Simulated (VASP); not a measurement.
# A single sheet of In3Te4: what the settings do to the work function, part 4 of 5

How far does the level below the vacuum of a single sheet of In3Te4 depend on the numerical settings, and how far on the functional?

VASP 6.6.1, plane waves and PAW; the level of theory is named at each step.

So far, highest filled level below the vacuum (eV): step 2 (the base run) 5.00; step 3 (another mesh, mesh points along a 3, k-mesh 3×3×1) 5.54; step 11 (a lower cutoff, ENCUT 210) 5.00.

## 12. A lower cutoff, ENCUT 280

Level of this step: PBEsol; plane waves and PAW (Te, In) (VASP).

INCAR reads:

```
SYSTEM = In3Te4
PREC = Normal
ENCUT = 280
EDIFF = 1E-06
NELM = 120
ISMEAR = 0
SIGMA = 0.05
LREAL = .FALSE.
ALGO = Normal
GGA = PS
NBANDS = 23
LORBIT = 11
LWAVE = .FALSE.
LCHARG = .FALSE.
KPAR = 4
IDIPOL = 3
LDIPOL = .TRUE.
DIPOL = 0.5 0.5 0.5
LVHAR = .TRUE.
LVACPOTAV = .TRUE.
```

POSCAR reads:

```
In3Te4
1.0
    4.3405758950      0.0000000000      0.0000000000
   -2.1702879470      3.7590489920      0.0000000000
    0.0000000000      0.0000000000     25.6978597092
Te In
4 3
Direct
    0.6666666670      0.3333333330      0.7081469010
    0.3333333330      0.6666666670      0.5690649370
    0.0000000000      0.0000000000      0.4309350630
    0.6666666670      0.3333333330      0.2918530990
    0.0000000000      0.0000000000      0.6508141500
    0.6666666670      0.3333333330      0.5000000000
    0.3333333330      0.6666666670      0.3491858500
```

KPOINTS reads:

```
Automatic mesh
0
Gamma
9 9 1
0 0 0
```

Potentials, in the order of the species: Te and In (PBE family, release 64).

On the command line:

```
$ mpirun -np 4 vasp_std
```

What it wrote:

```text
[... set-up lines as in an earlier step ...]
 entering main loop
       N       E                     dE             d eps       ncg     rms          rms(c)
DAV:   1     0.145582732750E+03    0.14558E+03   -0.74120E+03   552   0.634E+02
DAV:   2    -0.922099997092E+01   -0.15480E+03   -0.14977E+03   783   0.138E+02
DAV:   3    -0.244076147526E+02   -0.15187E+02   -0.14998E+02   671   0.479E+01
DAV:   4    -0.251011872940E+02   -0.69357E+00   -0.69255E+00   841   0.119E+01
[...]
DAV:  22    -0.247025794011E+02   -0.25845E-05   -0.49538E-08   402   0.757E-04    0.547E-04
DAV:  23    -0.247025808491E+02   -0.14481E-05   -0.28014E-08   388   0.459E-04    0.482E-04
DAV:  24    -0.247025811903E+02   -0.34112E-06   -0.83977E-09   332   0.295E-04
 [... a notice as in an earlier step ...]

   1 F= -.24702581E+02 E0= -.24700501E+02  d E =-.416030E-02
```

The job ended after 15 s (4 MPI ranks of Intel Xeon Platinum 8259CL at 2.50GHz (Skylake/Cascade Lake), shared host; peak memory 0.8 GiB).

From OUTCAR (step 12):

```text
  Total       -3.7381233     -3.7381233     -2.9691138     -0.0000000      0.0000000     -0.0000000
  in kB      -14.2837391    -14.2837391    -11.3452778     -0.0000000      0.0000000     -0.0000000
  external PRESSURE =     -13.3042520 kB  Pullay stress =       0.0000000 kB

 POSITION                                       TOTAL-FORCE (eV/Angst)
 -----------------------------------------------------------------------------------
      2.17029      1.25302     18.19786         0.000000     -0.000000     -0.298477
     -0.00000      2.50603     14.62375         0.000000     -0.000000     -0.046673
      0.00000      0.00000     11.07411        -0.000000      0.000000      0.046673
      2.17029      1.25302      7.50000        -0.000000      0.000000      0.298477
      0.00000      0.00000     16.72453         0.000000      0.000000      0.050874
      2.17029      1.25302     12.84893         0.000000      0.000000      0.000000
     -0.00000      2.50603      8.97333         0.000000     -0.000000     -0.050874
 -----------------------------------------------------------------------------------
    total drift:                               -0.000001      0.000000     -0.000000

  FREE ENERGIE OF THE ION-ELECTRON SYSTEM (eV)
  ---------------------------------------------------
  free  energy   TOTEN  =       -24.7025811903 eV

  energy  without entropy=      -24.6984208950  energy(sigma->0) =      -24.70050104

[... 1 part as in an earlier step ...]

[... 2 further parts left out ...]
[key lines of the parts left out:]
E-fermi :   0.2134
```

Numbers from this step:

```yaml
electronic_cycles: 24
fermi_energy: 0.2134 eV
dipole_moment: 0, 0, 0 e·Å
vacuum_levels: 5.213, 5.213 eV
work_functions_of_the_upper_and_lower_face: 5.000, 5.000 eV
highest_filled_level_below_the_vacuum: 5.000 eV
```

Against the base run its depth below the vacuum changes by +0.00 eV and the energy by -0.0 meV an atom.

## 13. Another smearing width, SIGMA 0.02

The width trades sharpness at the Fermi level against the mesh needed.

Edit INCAR of step 12 so:

```diff
@@ -2,3 +2,3 @@
 PREC = Normal
-ENCUT = 280
+ENCUT = 350
 EDIFF = 1E-06
@@ -6,3 +6,3 @@
 ISMEAR = 0
-SIGMA = 0.05
+SIGMA = 0.02
 LREAL = .FALSE.
```

POSCAR is that of step 12.

KPOINTS is that of step 12.

On the command line:

```
$ mpirun -np 4 vasp_std
```

What it wrote:

```text
[... set-up lines as in an earlier step ...]
 entering main loop
       N       E                     dE             d eps       ncg     rms          rms(c)
DAV:   1     0.163312691097E+03    0.16331E+03   -0.80994E+03   552   0.750E+02
DAV:   2    -0.670138857453E+01   -0.17001E+03   -0.16367E+03   783   0.147E+02
DAV:   3    -0.243036379550E+02   -0.17602E+02   -0.17416E+02   692   0.521E+01
DAV:   4    -0.250934668816E+02   -0.78983E+00   -0.78879E+00   833   0.128E+01
[...]
DAV:  22    -0.247000997040E+02   -0.25539E-05   -0.61136E-08   430   0.762E-04    0.509E-04
DAV:  23    -0.247001007713E+02   -0.10673E-05   -0.19222E-08   374   0.392E-04    0.332E-04
DAV:  24    -0.247001011230E+02   -0.35173E-06   -0.64352E-09   353   0.229E-04
 [... a notice as in an earlier step ...]

   1 F= -.24700101E+02 E0= -.24699307E+02  d E =-.158895E-02
```

Run time: 23 s. Hardware: 4 MPI ranks; peak memory 0.98 GiB.

Parts of OUTCAR (step 13):

```text
  Total       -3.7474306     -3.7474306     -2.9837702     -0.0000000      0.0000000      0.0000000
  in kB      -14.3193033    -14.3193033    -11.4012812     -0.0000000      0.0000000      0.0000000
  external PRESSURE =     -13.3466293 kB  Pullay stress =       0.0000000 kB

 POSITION                                       TOTAL-FORCE (eV/Angst)
 -----------------------------------------------------------------------------------
      2.17029      1.25302     18.19786         0.000000      0.000000     -0.298890
     -0.00000      2.50603     14.62375        -0.000000     -0.000000     -0.046874
      0.00000      0.00000     11.07411         0.000000      0.000000      0.046874
      2.17029      1.25302      7.50000        -0.000000      0.000000      0.298890
      0.00000      0.00000     16.72453        -0.000000     -0.000000      0.051278
      2.17029      1.25302     12.84893         0.000000     -0.000000      0.000000
     -0.00000      2.50603      8.97333         0.000000      0.000000     -0.051278
 -----------------------------------------------------------------------------------
    total drift:                               -0.000001      0.000001     -0.000018

  FREE ENERGIE OF THE ION-ELECTRON SYSTEM (eV)
  ---------------------------------------------------
  free  energy   TOTEN  =       -24.7001011230 eV

  energy  without entropy=      -24.6985121773  energy(sigma->0) =      -24.69930665

[... 2 parts as in an earlier step ...]

[... 1 further part left out ...]
[key lines of the parts left out:]
E-fermi :   0.2203
```

Numbers from this step:

```
Fermi energy                               : 0.2203 eV
work functions of the upper and lower face : 4.993, 4.993 eV
highest filled level below the vacuum      : 4.993 eV
```

Against the base run its depth below the vacuum changes by -0.01 eV and the energy by +0.2 meV an atom.

## 14. Another smearing width, SIGMA 0.4

Edit INCAR of step 13 so:

```diff
@@ -6,3 +6,3 @@
 ISMEAR = 0
-SIGMA = 0.02
+SIGMA = 0.4
 LREAL = .FALSE.
```

POSCAR is that of step 13.

KPOINTS is that of step 13.

On the command line:

```
$ mpirun -np 4 vasp_std
```

What it wrote:

```text
[... set-up lines as in an earlier step ...]
 entering main loop
       N       E                     dE             d eps       ncg     rms          rms(c)
DAV:   1     0.163175999607E+03    0.16318E+03   -0.80994E+03   552   0.750E+02
DAV:   2    -0.676049552057E+01   -0.16994E+03   -0.16389E+03   783   0.147E+02
DAV:   3    -0.243719479511E+02   -0.17611E+02   -0.17407E+02   692   0.521E+01
DAV:   4    -0.251638167687E+02   -0.79187E+00   -0.79076E+00   833   0.128E+01
[...]
DAV:  21    -0.247720952865E+02   -0.88800E-05   -0.21628E-07   437   0.218E-03    0.406E-03
DAV:  22    -0.247721042022E+02   -0.89157E-05   -0.49328E-07   416   0.256E-03    0.312E-03
DAV:  23    -0.247721049431E+02   -0.74088E-06   -0.84047E-08   332   0.133E-03
 [... a notice as in an earlier step ...]

   1 F= -.24772105E+02 E0= -.24708388E+02  d E =-.127434E+00
```

Wall time 27 s (4 MPI ranks); peak memory 0.97 GiB; 1.7 min of CPU time.

OUTCAR, selected parts (step 14):

```text
  Total       -3.5929027     -3.5929027     -3.0584981     -0.0000000      0.0000000      0.0000000
  in kB      -13.7288368    -13.7288368    -11.6868239     -0.0000000      0.0000000      0.0000000
  external PRESSURE =     -13.0481659 kB  Pullay stress =       0.0000000 kB

 POSITION                                       TOTAL-FORCE (eV/Angst)
 -----------------------------------------------------------------------------------
      2.17029      1.25302     18.19786         0.000000      0.000000     -0.285478
     -0.00000      2.50603     14.62375        -0.000000      0.000000     -0.016186
      0.00000      0.00000     11.07411         0.000000      0.000000      0.016186
      2.17029      1.25302      7.50000         0.000000     -0.000000      0.285478
      0.00000      0.00000     16.72453         0.000000      0.000000      0.008751
      2.17029      1.25302     12.84893        -0.000000      0.000000      0.000000
     -0.00000      2.50603      8.97333        -0.000000      0.000000     -0.008751
 -----------------------------------------------------------------------------------
    total drift:                               -0.000001      0.000001     -0.000018

  FREE ENERGIE OF THE ION-ELECTRON SYSTEM (eV)
  ---------------------------------------------------
  free  energy   TOTEN  =       -24.7721049431 eV

  energy  without entropy=      -24.6446710711  energy(sigma->0) =      -24.70838801

[... 2 parts as in an earlier step ...]

[... 1 further part left out ...]
[key lines of the parts left out:]
E-fermi :   0.1102
```

This step gave:

| Item | Value |
| --- | --- |
| electronic cycles | 23 |
| free energy (TOTEN) | -24.77 eV |
| energy at zero smearing | -24.71 eV |
| Fermi energy | 0.1102 eV |
| vacuum levels | 5.204, 5.204 eV |
| work functions of the upper and lower face | 5.094, 5.094 eV |
| highest filled level below the vacuum | 5.094 eV |

Against the base run its depth below the vacuum changes by +0.09 eV and the energy by -1.1 meV an atom.

## 15. Another level, functional LDA, disp none

This step: LDA; plane waves and PAW (Te, In) (VASP 6.6.1).

Beside the numerical settings stands the choice of exchange and correlation.

Edit INCAR of step 14 so:

```diff
@@ -6,6 +6,6 @@
 ISMEAR = 0
-SIGMA = 0.4
+SIGMA = 0.05
 LREAL = .FALSE.
 ALGO = Normal
-GGA = PS
+GGA = CA
 NBANDS = 23
```

POSCAR is that of step 14.

KPOINTS is that of step 14.

On the command line:

```
$ mpirun -np 4 vasp_std
```

What it wrote:

```text
[banner, memory and clock lines left out]
running    4 mpi-ranks, on    1 nodes
 distrk:  each k-point on    1 cores,    4 groups
 distr:  one band on    1 cores,    1 groups

 POSCAR found type information on POSCAR TeIn
 POSCAR found :  2 types and       7 ions
 [... a notice as in an earlier step ...]

 LDA part: xc-table for (Slater(with rela. corr.)+CA(PZ))
 , standard interpolation
 POSCAR, INCAR and KPOINTS ok, starting setup
 FFT: planning ... GRIDC
 FFT: planning ... GRID_SOFT
 FFT: planning ... GRID
 WAVECAR not read
 entering main loop
       N       E                     dE             d eps       ncg     rms          rms(c)
DAV:   1     0.162434192241E+03    0.16243E+03   -0.81098E+03   552   0.750E+02
DAV:   2    -0.831396753026E+01   -0.17075E+03   -0.16457E+03   783   0.148E+02
DAV:   3    -0.260169034023E+02   -0.17703E+02   -0.17517E+02   692   0.524E+01
DAV:   4    -0.268180117096E+02   -0.80111E+00   -0.80003E+00   834   0.128E+01
DAV:   5    -0.268346154158E+02   -0.16604E-01   -0.16602E-01   790   0.218E+00    0.877E+00
DAV:   6    -0.265026065101E+02    0.33201E+00   -0.34937E-01   714   0.243E+00    0.556E+00
DAV:   7    -0.264136915729E+02    0.88915E-01   -0.46219E-01   699   0.251E+00    0.131E+00
DAV:   8    -0.264073585218E+02    0.63331E-02   -0.41250E-02   685   0.102E+00    0.723E-01
DAV:   9    -0.264053860274E+02    0.19725E-02   -0.86605E-03   720   0.371E-01    0.468E-01
DAV:  10    -0.264052436167E+02    0.14241E-03   -0.18516E-03   702   0.175E-01    0.145E-01
DAV:  11    -0.264053530615E+02   -0.10944E-03   -0.29730E-04   721   0.101E-01    0.831E-02
DAV:  12    -0.264054654555E+02   -0.11239E-03   -0.10607E-04   667   0.462E-02    0.340E-02
DAV:  13    -0.264055329901E+02   -0.67535E-04   -0.46817E-05   692   0.264E-02    0.113E-02
DAV:  14    -0.264055769139E+02   -0.43924E-04   -0.10582E-05   688   0.117E-02    0.933E-03
DAV:  15    -0.264056533305E+02   -0.76417E-04   -0.82153E-06   557   0.801E-03    0.958E-03
DAV:  16    -0.264056875559E+02   -0.34225E-04   -0.88998E-06   579   0.791E-03    0.710E-03
DAV:  17    -0.264056894275E+02   -0.18716E-05   -0.17250E-07   486   0.185E-03    0.621E-03
DAV:  18    -0.264057268339E+02   -0.37406E-04   -0.46608E-06   614   0.821E-03    0.365E-03
DAV:  19    -0.264057342377E+02   -0.74038E-05   -0.12181E-06   504   0.415E-03    0.505E-03
DAV:  20    -0.264057388241E+02   -0.45864E-05   -0.13080E-07   430   0.177E-03    0.442E-03
DAV:  21    -0.264057505861E+02   -0.11762E-04   -0.10604E-06   448   0.403E-03    0.398E-03
DAV:  22    -0.264057529463E+02   -0.23602E-05   -0.18999E-07   416   0.205E-03    0.477E-03
DAV:  23    -0.264057545501E+02   -0.16038E-05   -0.51709E-08   402   0.864E-04    0.281E-03
DAV:  24    -0.264057547760E+02   -0.22591E-06   -0.12567E-08   318   0.456E-04
 [... a notice as in an earlier step ...]

   1 F= -.26405755E+02 E0= -.26403666E+02  d E =-.417849E-02
```

It took 20 s on 4 MPI ranks; peak memory 0.86 GiB.

OUTCAR, selected parts (step 15):

```text
   NELECT =      33.0000    total number of electrons

 E-fermi :   0.0250

 k-point     1 :       0.0000    0.0000    0.0000
  band No.  band energies     occupation
    ...
     12      -0.9071      2.00000
     13      -0.6501      2.00000
     14      -0.6501      2.00000
     15      -0.6264      2.00000
     16      -0.6264      2.00000
     17       0.0732      0.17217
     18       0.9855      0.00000
     19       1.4940      0.00000
     20       1.9002      0.00000
     21       2.9016      0.00000
    ...

  Total       -5.1678140     -5.1678140     -4.1990311     -0.0000000      0.0000000      0.0000000
  in kB      -19.7467287    -19.7467287    -16.0449134     -0.0000000      0.0000000      0.0000000
  external PRESSURE =     -18.5127902 kB  Pullay stress =       0.0000000 kB

 POSITION                                       TOTAL-FORCE (eV/Angst)
 -----------------------------------------------------------------------------------
      2.17029      1.25302     18.19786         0.000000     -0.000000     -0.434587
     -0.00000      2.50603     14.62375        -0.000000     -0.000000     -0.069749
      0.00000      0.00000     11.07411         0.000000      0.000000      0.069749
      2.17029      1.25302      7.50000        -0.000000      0.000000      0.434587
      0.00000      0.00000     16.72453         0.000000     -0.000000      0.092403
      2.17029      1.25302     12.84893         0.000000      0.000000      0.000000
     -0.00000      2.50603      8.97333        -0.000000      0.000000     -0.092403
 -----------------------------------------------------------------------------------
    total drift:                               -0.000001      0.000001     -0.000045

  FREE ENERGIE OF THE ION-ELECTRON SYSTEM (eV)
  ---------------------------------------------------
  free  energy   TOTEN  =       -26.4057547760 eV

  energy  without entropy=      -26.4015762861  energy(sigma->0) =      -26.40366553

 vacuum level on the upper side and lower side of the slab         5.229         5.229

[... 10 parts as in an earlier step ...]

[... 8 further parts left out ...]
```

The PAW data sets were made with PBE, though LDA sets exist; this is a small mismatch.

Numbers from this step:

* electronic cycles: 24
* free energy (TOTEN): -26.41 eV
* energy at zero smearing: -26.40 eV
* Fermi energy: 0.025 eV
* vacuum levels: 5.229, 5.229 eV
* work functions of the upper and lower face: 5.204, 5.204 eV
* highest filled level below the vacuum: 5.204 eV

Force by atom:

```tsv
atom	x (eV/Å)	y (eV/Å)	z (eV/Å)	size
Te1	0.000	0.000	-0.435	0.435
Te2	0.000	0.000	-0.070	0.070
Te3	0.000	0.000	0.070	0.070
Te4	0.000	0.000	0.435	0.435
In5	0.000	0.000	0.092	0.092
In6	0.000	0.000	0.000	0.000
In7	0.000	0.000	-0.092	0.092
```

Against the base run its depth below the vacuum changes by +0.20 eV.

## 16. Another level, functional PBE, disp none

This step: PBE; plane waves and PAW (Te, In) (VASP 6.6.1).

Edit INCAR of step 15 so:

```diff
@@ -9,3 +9,3 @@
 ALGO = Normal
-GGA = CA
+GGA = PE
 NBANDS = 23
```

POSCAR is that of step 15.

KPOINTS is that of step 15.

On the command line:

```
$ mpirun -np 4 vasp_std
```

What it wrote:

```text
[banner, memory and clock lines left out]
running    4 mpi-ranks, on    1 nodes
[...]
LDA part: xc-table for (Slater+PW92), standard interpolation
 POSCAR, INCAR and KPOINTS ok, starting setup
[...]
entering main loop
       N       E                     dE             d eps       ncg     rms          rms(c)
DAV:   1     0.165221150382E+03    0.16522E+03   -0.80881E+03   552   0.750E+02
DAV:   2    -0.420464779258E+01   -0.16943E+03   -0.16318E+03   783   0.146E+02
DAV:   3    -0.218165642536E+02   -0.17612E+02   -0.17431E+02   692   0.521E+01
DAV:   4    -0.225885492926E+02   -0.77199E+00   -0.77103E+00   833   0.126E+01
[...]
DAV:  21    -0.222131839862E+02   -0.17154E-05   -0.38851E-08   388   0.794E-04    0.108E-03
DAV:  22    -0.222131870837E+02   -0.30974E-05   -0.82567E-08   430   0.850E-04    0.658E-04
DAV:  23    -0.222131877244E+02   -0.64079E-06   -0.15911E-08   388   0.387E-04
 [... a notice as in an earlier step ...]

   1 F= -.22213188E+02 E0= -.22211043E+02  d E =-.428944E-02
```

Elapsed: 21 s, on 4 MPI ranks; peak memory 0.97 GiB; 79 s of CPU time.

Parts of OUTCAR (step 16):

```text
  Total       -0.5097681     -0.5097681     -0.2517489     -0.0000000      0.0000000     -0.0000000
  in kB       -1.9478744     -1.9478744     -0.9619575     -0.0000000      0.0000000     -0.0000000
  external PRESSURE =      -1.6192355 kB  Pullay stress =       0.0000000 kB

 POSITION                                       TOTAL-FORCE (eV/Angst)
 -----------------------------------------------------------------------------------
      2.17029      1.25302     18.19786        -0.000000      0.000000     -0.040305
     -0.00000      2.50603     14.62375        -0.000000     -0.000000     -0.016460
      0.00000      0.00000     11.07411        -0.000000      0.000000      0.016460
      2.17029      1.25302      7.50000         0.000000     -0.000000      0.040305
      0.00000      0.00000     16.72453        -0.000000      0.000000      0.032970
      2.17029      1.25302     12.84893        -0.000000      0.000000      0.000000
     -0.00000      2.50603      8.97333         0.000000      0.000000     -0.032970
 -----------------------------------------------------------------------------------
    total drift:                               -0.000001      0.000001     -0.000018

  FREE ENERGIE OF THE ION-ELECTRON SYSTEM (eV)
  ---------------------------------------------------
  free  energy   TOTEN  =       -22.2131877244 eV

  energy  without entropy=      -22.2088982813  energy(sigma->0) =      -22.21104300

[... 2 parts as in an earlier step ...]

[... 1 further part left out ...]
[key lines of the parts left out:]
E-fermi :   0.3190
```

Against the base run its depth below the vacuum changes by -0.06 eV.

(Continued in part 5 of 5.)

[Lines on the potential files, build, host, timing and source positions are cut from VASP's logs without a mark.]

[Logs are printed without paths, hosts, clocks, repeated set-up lines and the standing remarks that a program may print on its own settings, such as how far it seeks lower states.]

[Hosts, paths, dates, database ids (printed as entryN), source tags and the programs' standing remarks are cut or masked in the printed files.]

[Runs that stopped without an error message from VASP are left out.]

[In band tables of VASP the shares of atoms and orbitals are scaled to a sum of 1 inside the atoms' spheres.]
